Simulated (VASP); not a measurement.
# AlIr in VASP: a series of runs

AlIr is run at these levels: PBEsol; tasks: single point.

All numbers are computed with VASP 6.6.1; they aren't measurements. Logs are shortened: lines on timing, memory, paths and dates and some standing lists are left out, and cuts for length are marked.

## (1) The cell of the first run

The typed cell holds 2 atoms: a = 2.995 Å, b = 2.995 Å, c = 2.995 Å, α = 90.00°, β = 90.00°, γ = 90.00°.

## (2) Single point, PBEsol

File INCAR:

```
ALGO = Normal
EDIFF = 1E-6
ENCUT = 500
GGA = PS
GGA_COMPAT = F
ISIF = 2
ISMEAR = -1
LASPH = T
LCHARG = T
LELF = T
LREAL = F
LVHAR = T
LWAVE = F
NBANDS = 13
NELM = 120
PREC = Accurate
SIGMA = 0.1
```

File KPOINTS:

```
k-points
0
Gamma
  4 4 4
```

File POSCAR:

```
AlIr
1.0
    2.9945500000      0.0000000000      0.0000000000
    0.0000000000      2.9945500000      0.0000000000
    0.0000000000      0.0000000000      2.9945500000
Al Ir
1 1
Direct
   -0.0011634816     -0.0084429490      0.0001101872
    0.5001633181      0.5011851384      0.4999845330
```

Potentials or basis: VASP PAW PBE potentials, release 64 (Al, Ir).

The run is started by

```console
$ cat potpaw_PBE.64/Al/POTCAR potpaw_PBE.64/Ir/POTCAR > POTCAR
$ mpirun -np 1 vasp_std > vasp.out
```

OUTCAR:

```text
EDIFF = 1E-6
   ENCUT = 500
   GGA = PS
   ISIF = 2
   ISMEAR = -1
   LASPH = T
   LREAL = F
   NELM = 120
   PREC = Accurate

 ion  position               nearest neighbor table
   1  0.999  0.992  0.000-   2 2.57   2 2.57   2 2.58   2 2.58   2 2.61   2 2.61   2 2.61   2 2.61

   2  0.500  0.501  0.500-   1 2.57   1 2.57   1 2.58   1 2.58   1 2.61   1 2.61   1 2.61   1 2.61

  LATTYP: Found a simple cubic cell.
 ALAT       =     2.9945500000

  Lattice vectors:

 A1 = (   2.9945500000,   0.0000000000,   0.0000000000)
 A2 = (   0.0000000000,   2.9945500000,   0.0000000000)
 A3 = (   0.0000000000,   0.0000000000,   2.9945500000)

Analysis of symmetry for initial positions (statically):
=====================================================================
 Subroutine PRICEL returns:
 Original cell was already a primitive cell.

 Routine SETGRP: Setting up the symmetry group for a
 simple cubic supercell.

 Subroutine GETGRP returns: Found  1 space group operations
 (whereof  1 operations were pure point group operations)
 out of a pool of 48 trial point group operations.

The static configuration has the point symmetry C_1 .

Analysis of symmetry for dynamics (positions and initial velocities):
=====================================================================
 Subroutine PRICEL returns:
 Original cell was already a primitive cell.

 Routine SETGRP: Setting up the symmetry group for a
 simple cubic supercell.

 Subroutine GETGRP returns: Found  1 space group operations
 (whereof  1 operations were pure point group operations)
 out of a pool of 48 trial point group operations.

The dynamic configuration has the point symmetry C_1 .

 Subroutine INISYM returns: Found  1 space group operations
 (whereof  1 operations are pure point group operations),
 and found     1 'primitive' translations

----------------------------------------------------------------------------------------

                                     Primitive cell

  volume of cell :      26.8531

  direct lattice vectors                    reciprocal lattice vectors
     2.994550000  0.000000000  0.000000000     0.333939991  0.000000000  0.000000000
     0.000000000  2.994550000  0.000000000     0.000000000  0.333939991  0.000000000
     0.000000000  0.000000000  2.994550000     0.000000000  0.000000000  0.333939991

  length of vectors
     2.994550000  2.994550000  2.994550000     0.333939991  0.333939991  0.333939991

  position of ions in fractional coordinates (direct lattice)
[... 83 lines left out ...]
   IBRION =     -1    ionic relax: 0-MD 1-quasi-New 2-CG
   NFREE  =      0    steps in history (QN), initial steepest desc. (CG)
   ISIF   =      2    stress and relaxation
   ISYM   =      2    0-nonsym 1-usesym 2-fastsym
   POTIM  = 0.5000    time-step for ionic-motion
   TEBEG  =    0.0;   TEEND  =   0.0 temperature during run
   PSTRESS=    0.0 pullay stress
   NELECT =      12.0000    total number of electrons
   NUPDOWN=      -1.0000    fix difference up-down
   EMIN   =  10.00;   EMAX   =-10.00  energy-range for DOS
   EFERMI =   0.00;   METHOD = LEGACY
   ISMEAR =    -1;   SIGMA  =   0.10  broadening in eV -4-tet -1-fermi 0-gaus
   EFERMI_NEDOS =   21; number of points for ismear=-14 and -15
   IALGO  =     38    algorithm
   IMIX   =      4    mixing-type and parameters
     AMIX     =   0.40;   BMIX     =  1.00
     AMIX_MAG =   1.60;   BMIX_MAG =  1.00
  volume/ion in A,a.u.               =      13.43        90.61
  Fermi-wavevector in a.u.,A,eV,Ry     =   1.251614  2.365207 21.314031  1.566537
  Thomas-Fermi vector in A             =   2.385553
   LORBIT       =      0    0 simple, 1 ext, 2 COOP (PROOUT), +10 PAW based schemes
   GGA     = PS    functional components
   LHFCALC =     F    Hartree Fock is set to
   AEXX    =    0.0000 exact exchange contribution
   IVDW    =     0    specifies the selected vdW correction
   LEPSILON=     F    determine dielectric tensor
   LRPA    =     F    only Hartree local field effects (RPA)
 non-spin polarized calculation
  energy-cutoff  :      500.00
  volume of cell :       26.85
 maximum number of plane-waves:       691
 NGX is ok and might be reduce to    24
   NGX = 11   NGY = 11   NGZ = 11

 number of electron      12.0000000 magnetization

 Free energy of the ion-electron system (eV)
  ---------------------------------------------------
  ext. energy  EPLUGINS =         0.00000000
  ---------------------------------------------------
  free energy    TOTEN  =       -15.51529703 eV

  energy without entropy =      -15.46078875  energy(sigma->0) =      -15.48804289

 E-fermi :  10.6705     XC(G=0): -12.7281

 val. band max:       10.6017228094   @ k =   0.5000   0.5000   0.5000
 cond. band min:      10.6813336252   @ k =   0.2500   0.5000   0.5000
 fundamental gap:      0.0796108158
 Fermi energy:        10.6705202091

 k-point     1 :       0.0000    0.0000    0.0000
  band No.  band energies     occupation
      1      -1.5499      2.00000
      2       4.8821      2.00000
      3       4.8827      2.00000
      4       8.9651      2.00000
      5       8.9664      2.00000
      6       8.9664      2.00000
      7      15.0196      0.00000
      8      15.0197      0.00000
      9      15.0207      0.00000
     10      20.6344      0.00000
     11      20.6358      0.00000
     12      22.2698      0.00000
     13      29.1190      0.00000
[... 354 lines left out ...]
  band No.  band energies     occupation
      1       1.7375      2.00000
      2       5.6786      2.00000
      3       5.6789      2.00000
      4       6.9435      2.00000
      5       7.3141      2.00000
      6       7.3148      2.00000
      7      14.5894      0.00000
      8      14.5988      0.00000
      9      15.0811      0.00000
     10      20.0183      0.00000
     11      21.6270      0.00000
     12      21.6292      0.00000
     13      26.6031      0.00000

 [... further k-points ...]
[... 5 lines left out ...]
  --------------------------------------------------------------------------------------
  -------------------------------------------------------------------------------------
  Total        0.3259679      0.3141024      0.3261289      0.0039083     -0.0003689     -0.0000493
  in kB       19.4487075     18.7407567     19.4583134      0.2331872     -0.0220107     -0.0029415
  external PRESSURE =      19.2159259 kB  Pullay stress =       0.0000000 kB

 VOLUME and BASIS-vectors are now :
 -----------------------------------------------------------------------------
  energy-cutoff  :      500.00
  volume of cell :       26.85
      direct lattice vectors                 reciprocal lattice vectors
     2.994550000  0.000000000  0.000000000     0.333939991  0.000000000  0.000000000
     0.000000000  2.994550000  0.000000000     0.000000000  0.333939991  0.000000000
     0.000000000  0.000000000  2.994550000     0.000000000  0.000000000  0.333939991

 POSITION                                       TOTAL-FORCE (eV/Angst)
 -----------------------------------------------------------------------------------
      2.99107      2.96927      0.00033         0.029817      0.215630     -0.002826
      1.49776      1.50082      1.49723        -0.029817     -0.215630      0.002826
 -----------------------------------------------------------------------------------
    total drift:                               -0.000057     -0.000431      0.000012

  FREE ENERGIE OF THE ION-ELECTRON SYSTEM (eV)
  ---------------------------------------------------
  free  energy   TOTEN  =       -15.5152970317 eV

  energy  without entropy=      -15.4607887518  energy(sigma->0) =      -15.48804289
```

Run time: 10 s. Hardware: 1 thread of Intel Xeon 8259CL, shared host; peak memory 0.14 GiB.

Results:

- Free energy: -15.5153 eV
- Pressure: 1.9 GPa
- Largest force: 0.218 eV/Å
- Band gap on the k mesh: zero (band 6 reaches 11.83 eV, above the bottom of band 7 at 10.49 eV)

Forces on the atoms (eV/Å):
```
Al   0.030  0.216 -0.003
Ir  -0.030 -0.216  0.003
```

Levels at points of the mesh, in eV from the Fermi level:
| k point | band 4 | band 5 | band 6 | band 7 | band 8 | band 9 |
| --- | --- | --- | --- | --- | --- | --- |
| (0.00, 0.00, 0.00) | -1.71 | -1.70 | -1.70 | 4.35 | 4.35 | 4.35 |
| (0.50, 0.00, 0.00) | -3.64 | -3.64 | -1.42 | 0.32 | 6.03 | 9.22 |
| (0.00, 0.50, 0.00) | -3.64 | -3.64 | -1.42 | 0.32 | 6.03 | 9.21 |
| (0.00, 0.00, 0.50) | -3.64 | -3.64 | -1.42 | 0.32 | 6.03 | 9.22 |
| (0.50, 0.50, 0.00) | -3.19 | -3.18 | -3.18 | -0.18 | 2.29 | 5.24 |
| (0.00, 0.50, 0.50) | -3.20 | -3.18 | -3.18 | -0.18 | 2.29 | 5.24 |
| (0.50, 0.00, 0.50) | -3.25 | -3.13 | -3.13 | -0.18 | 2.28 | 5.23 |
| (0.50, 0.50, 0.50) | -0.07 | -0.07 | 1.16 | 2.06 | 2.06 | 2.06 |

Caveat: the k points lie up to 0.52 Å⁻¹ apart; the PAW data sets were made with another functional, which shifts forces and pressure a little; spin-orbit coupling is left out, which moves the levels of the heavy elements.

## (3) Single point, PBEsol

File INCAR:

```
PREC     = Accurate       # precision mode
ENCUT    = 500            # plane-wave cutoff, eV
EDIFF    = 1E-6           # SCF threshold, eV
ISMEAR   = -1             # smearing method
SIGMA    = 0.1            # smearing width, eV
LREAL    = False          # projectors in reciprocal space
LASPH    = True           # aspherical terms in the spheres
NELM     = 120            # most SCF steps
ALGO     = Normal         # electronic algorithm
ISIF     = 2              # what is computed and relaxed
LWAVE    = False          # write WAVECAR
LCHARG   = False          # write CHGCAR
GGA      = PS             # functional
NBANDS   = 13             # bands
GGA_COMPAT= False
```

File KPOINTS:

```
regular mesh
0
Gamma
  4 4 4
```

File POSCAR:

```
AlIr
1.0
    2.9945500000      0.0000000000      0.0000000000
    0.0000000000      2.9945500000      0.0000000000
    0.0000000000      0.0000000000      2.9945500000
Al Ir
1 1
Direct
   -0.0013942571     -0.0101176347      0.0001320427
    0.5001957121      0.5014202144      0.4999814651
```

Potentials or basis: VASP PAW PBE potentials, release 64 (Al, Ir).

The run is started by

```console
$ cat potpaw_PBE.64/Al/POTCAR potpaw_PBE.64/Ir/POTCAR > POTCAR
$ mpirun -np 1 vasp_std > vasp.out
```

Run time: 12 s. Hardware: 1 thread of Intel Xeon 8259CL, shared host; peak memory 0.15 GiB.

It converged, with:

```
Free energy            : -15.5139 eV
Pressure               : 2.0 GPa
Largest force          : 0.261 eV/Å
Band gap on the k mesh : zero (band 6 reaches 11.83 eV, above the bottom of band 7 at 10.49 eV)
```

Forces on the atoms (eV/Å):
```
Al   0.036  0.258 -0.003
Ir  -0.036 -0.258  0.003
```

Stress tensor (GPa, compression positive):
```
1.99 0.03 0.00
0.03 1.89 0.00
0.00 0.00 1.99
```

Levels at points of the mesh, in eV from the Fermi level:
```
           k point  band 4  band 5  band 6  band 7  band 8  band 9
(0.00, 0.00, 0.00)   -1.71   -1.70   -1.70    4.35    4.35    4.35
(0.50, 0.00, 0.00)   -3.64   -3.64   -1.42    0.32    6.03    9.22
(0.00, 0.50, 0.00)   -3.64   -3.64   -1.42    0.32    6.03    9.21
(0.00, 0.00, 0.50)   -3.64   -3.64   -1.42    0.32    6.03    9.22
(0.50, 0.50, 0.00)   -3.19   -3.18   -3.18   -0.18    2.29    5.24
(0.00, 0.50, 0.50)   -3.20   -3.18   -3.17   -0.18    2.29    5.24
(0.50, 0.00, 0.50)   -3.26   -3.12   -3.12   -0.18    2.28    5.23
(0.50, 0.50, 0.50)   -0.07   -0.07    1.16    2.05    2.05    2.06
```

Caveat: the k points lie up to 0.52 Å⁻¹ apart; the PAW data sets were made with another functional, which shifts forces and pressure a little; spin-orbit coupling is left out, which moves the levels of the heavy elements.

## (4) Single point, PBEsol

File INCAR:

```
PREC = Accurate ; ENCUT = 500
EDIFF = 1E-6 ; ISMEAR = -1
SIGMA = 0.1 ; LREAL = False
LASPH = True ; NELM = 120
ALGO = Normal ; ISIF = 2
LWAVE = False ; LCHARG = False
GGA = PS ; NBANDS = 13
GGA_COMPAT = False
```

File KPOINTS:

```
Automatic mesh
0
Gamma
  4 4 4
```

File POSCAR:

```
AlIr
1.0
    2.9945500000      0.0000000000      0.0000000000
    0.0000000000      2.9945500000      0.0000000000
    0.0000000000      0.0000000000      2.9945500000
Al Ir
1 1
Direct
   -0.0016239846     -0.0117847538      0.0001537989
    0.5002279590      0.5016542282      0.4999784112
```

The run is started by

```console
$ cat potpaw_PBE.64/Al/POTCAR potpaw_PBE.64/Ir/POTCAR > POTCAR
$ mpirun -np 1 vasp_std > vasp.out
```

It took 10 s on 1 thread of Intel Xeon 8259CL, shared host; peak memory 0.15 GiB.

It converged, with:

| Item | Value |
| --- | --- |
| Free energy | -15.5123 eV |
| Pressure | 2.0 GPa |
| Largest force | 0.304 eV/Å |
| Band gap on the k mesh | zero (band 6 reaches 11.83 eV, above the bottom of band 7 at 10.49 eV) |

Forces on the atoms (eV/Å):
```
Al   0.042  0.301 -0.004
Ir  -0.042 -0.301  0.004
```

Stress tensor (GPa, compression positive):
```
2.04 0.05 0.00
0.05 1.90 0.00
0.00 0.00 2.04
```

Levels at points of the mesh, in eV from the Fermi level:
| k point | band 4 | band 5 | band 6 | band 7 | band 8 | band 9 |
| --- | --- | --- | --- | --- | --- | --- |
| (0.00, 0.00, 0.00) | -1.71 | -1.70 | -1.70 | 4.35 | 4.35 | 4.35 |
| (0.50, 0.00, 0.00) | -3.64 | -3.64 | -1.42 | 0.32 | 6.03 | 9.22 |
| (0.00, 0.50, 0.00) | -3.64 | -3.64 | -1.42 | 0.32 | 6.04 | 9.21 |
| (0.00, 0.00, 0.50) | -3.64 | -3.64 | -1.42 | 0.32 | 6.03 | 9.22 |
| (0.50, 0.50, 0.00) | -3.19 | -3.18 | -3.18 | -0.18 | 2.29 | 5.24 |
| (0.00, 0.50, 0.50) | -3.20 | -3.18 | -3.17 | -0.18 | 2.29 | 5.23 |
| (0.50, 0.00, 0.50) | -3.27 | -3.10 | -3.10 | -0.18 | 2.28 | 5.23 |
| (0.50, 0.50, 0.50) | -0.07 | -0.07 | 1.16 | 2.05 | 2.05 | 2.06 |

Caveat: the k points lie up to 0.52 Å⁻¹ apart; the PAW data sets were made with another functional, which shifts forces and pressure a little; spin-orbit coupling is left out, which moves the levels of the heavy elements.

## (5) Single point, PBEsol

File INCAR:

```
  ALGO = Normal
  EDIFF = 1E-6
  ENCUT = 500
  GGA = PS
  GGA_COMPAT = False
  ISIF = 2
  ISMEAR = -1
  LASPH = True
  LCHARG = False
  LREAL = False
  LWAVE = False
  NBANDS = 13
  NELM = 120
  PREC = Accurate
  SIGMA = 0.1
```

File KPOINTS:

```
k-points
0
Gamma
  4 4 4
```

File POSCAR:

```
AlIr
1.0
    2.9945500000      0.0000000000      0.0000000000
    0.0000000000      2.9945500000      0.0000000000
    0.0000000000      0.0000000000      2.9945500000
Al Ir
1 1
Direct
   -0.0018524893     -0.0134430594      0.0001754393
    0.5002600342      0.5018870048      0.4999753735
```

The run is started by

```console
$ cat potpaw_PBE.64/Al/POTCAR potpaw_PBE.64/Ir/POTCAR > POTCAR
$ mpirun -np 1 vasp_std > vasp.out
```

Wall time 10 s (1 thread of Intel Xeon 8259CL, shared host); peak memory 0.15 GiB.

It converged, with:

* Free energy: -15.5104 eV
* Pressure: 2.0 GPa
* Largest force: 0.347 eV/Å
* Band gap on the k mesh: zero (band 6 reaches 11.83 eV, above the bottom of band 7 at 10.49 eV)

Forces on the atoms (eV/Å):
```
Al   0.048  0.343 -0.005
Ir  -0.048 -0.343  0.005
```

Stress tensor (GPa, compression positive):
```
 2.10  0.06  0.00
 0.06  1.92 -0.01
 0.00 -0.01  2.10
```

Levels at points of the mesh, in eV from the Fermi level:
```tsv
k point	band 4	band 5	band 6	band 7	band 8	band 9
(0.00, 0.00, 0.00)	-1.71	-1.70	-1.70	4.35	4.35	4.35
(0.50, 0.00, 0.00)	-3.64	-3.64	-1.42	0.32	6.03	9.22
(0.00, 0.50, 0.00)	-3.64	-3.64	-1.43	0.32	6.04	9.21
(0.00, 0.00, 0.50)	-3.64	-3.64	-1.42	0.32	6.03	9.22
(0.50, 0.50, 0.00)	-3.19	-3.18	-3.18	-0.18	2.29	5.23
(0.00, 0.50, 0.50)	-3.20	-3.17	-3.17	-0.18	2.29	5.23
(0.50, 0.00, 0.50)	-3.28	-3.09	-3.09	-0.18	2.28	5.23
(0.50, 0.50, 0.50)	-0.07	-0.07	1.16	2.05	2.05	2.06
```

Caveat: the k points lie up to 0.52 Å⁻¹ apart; the PAW data sets were made with another functional, which shifts forces and pressure a little; spin-orbit coupling is left out, which moves the levels of the heavy elements.
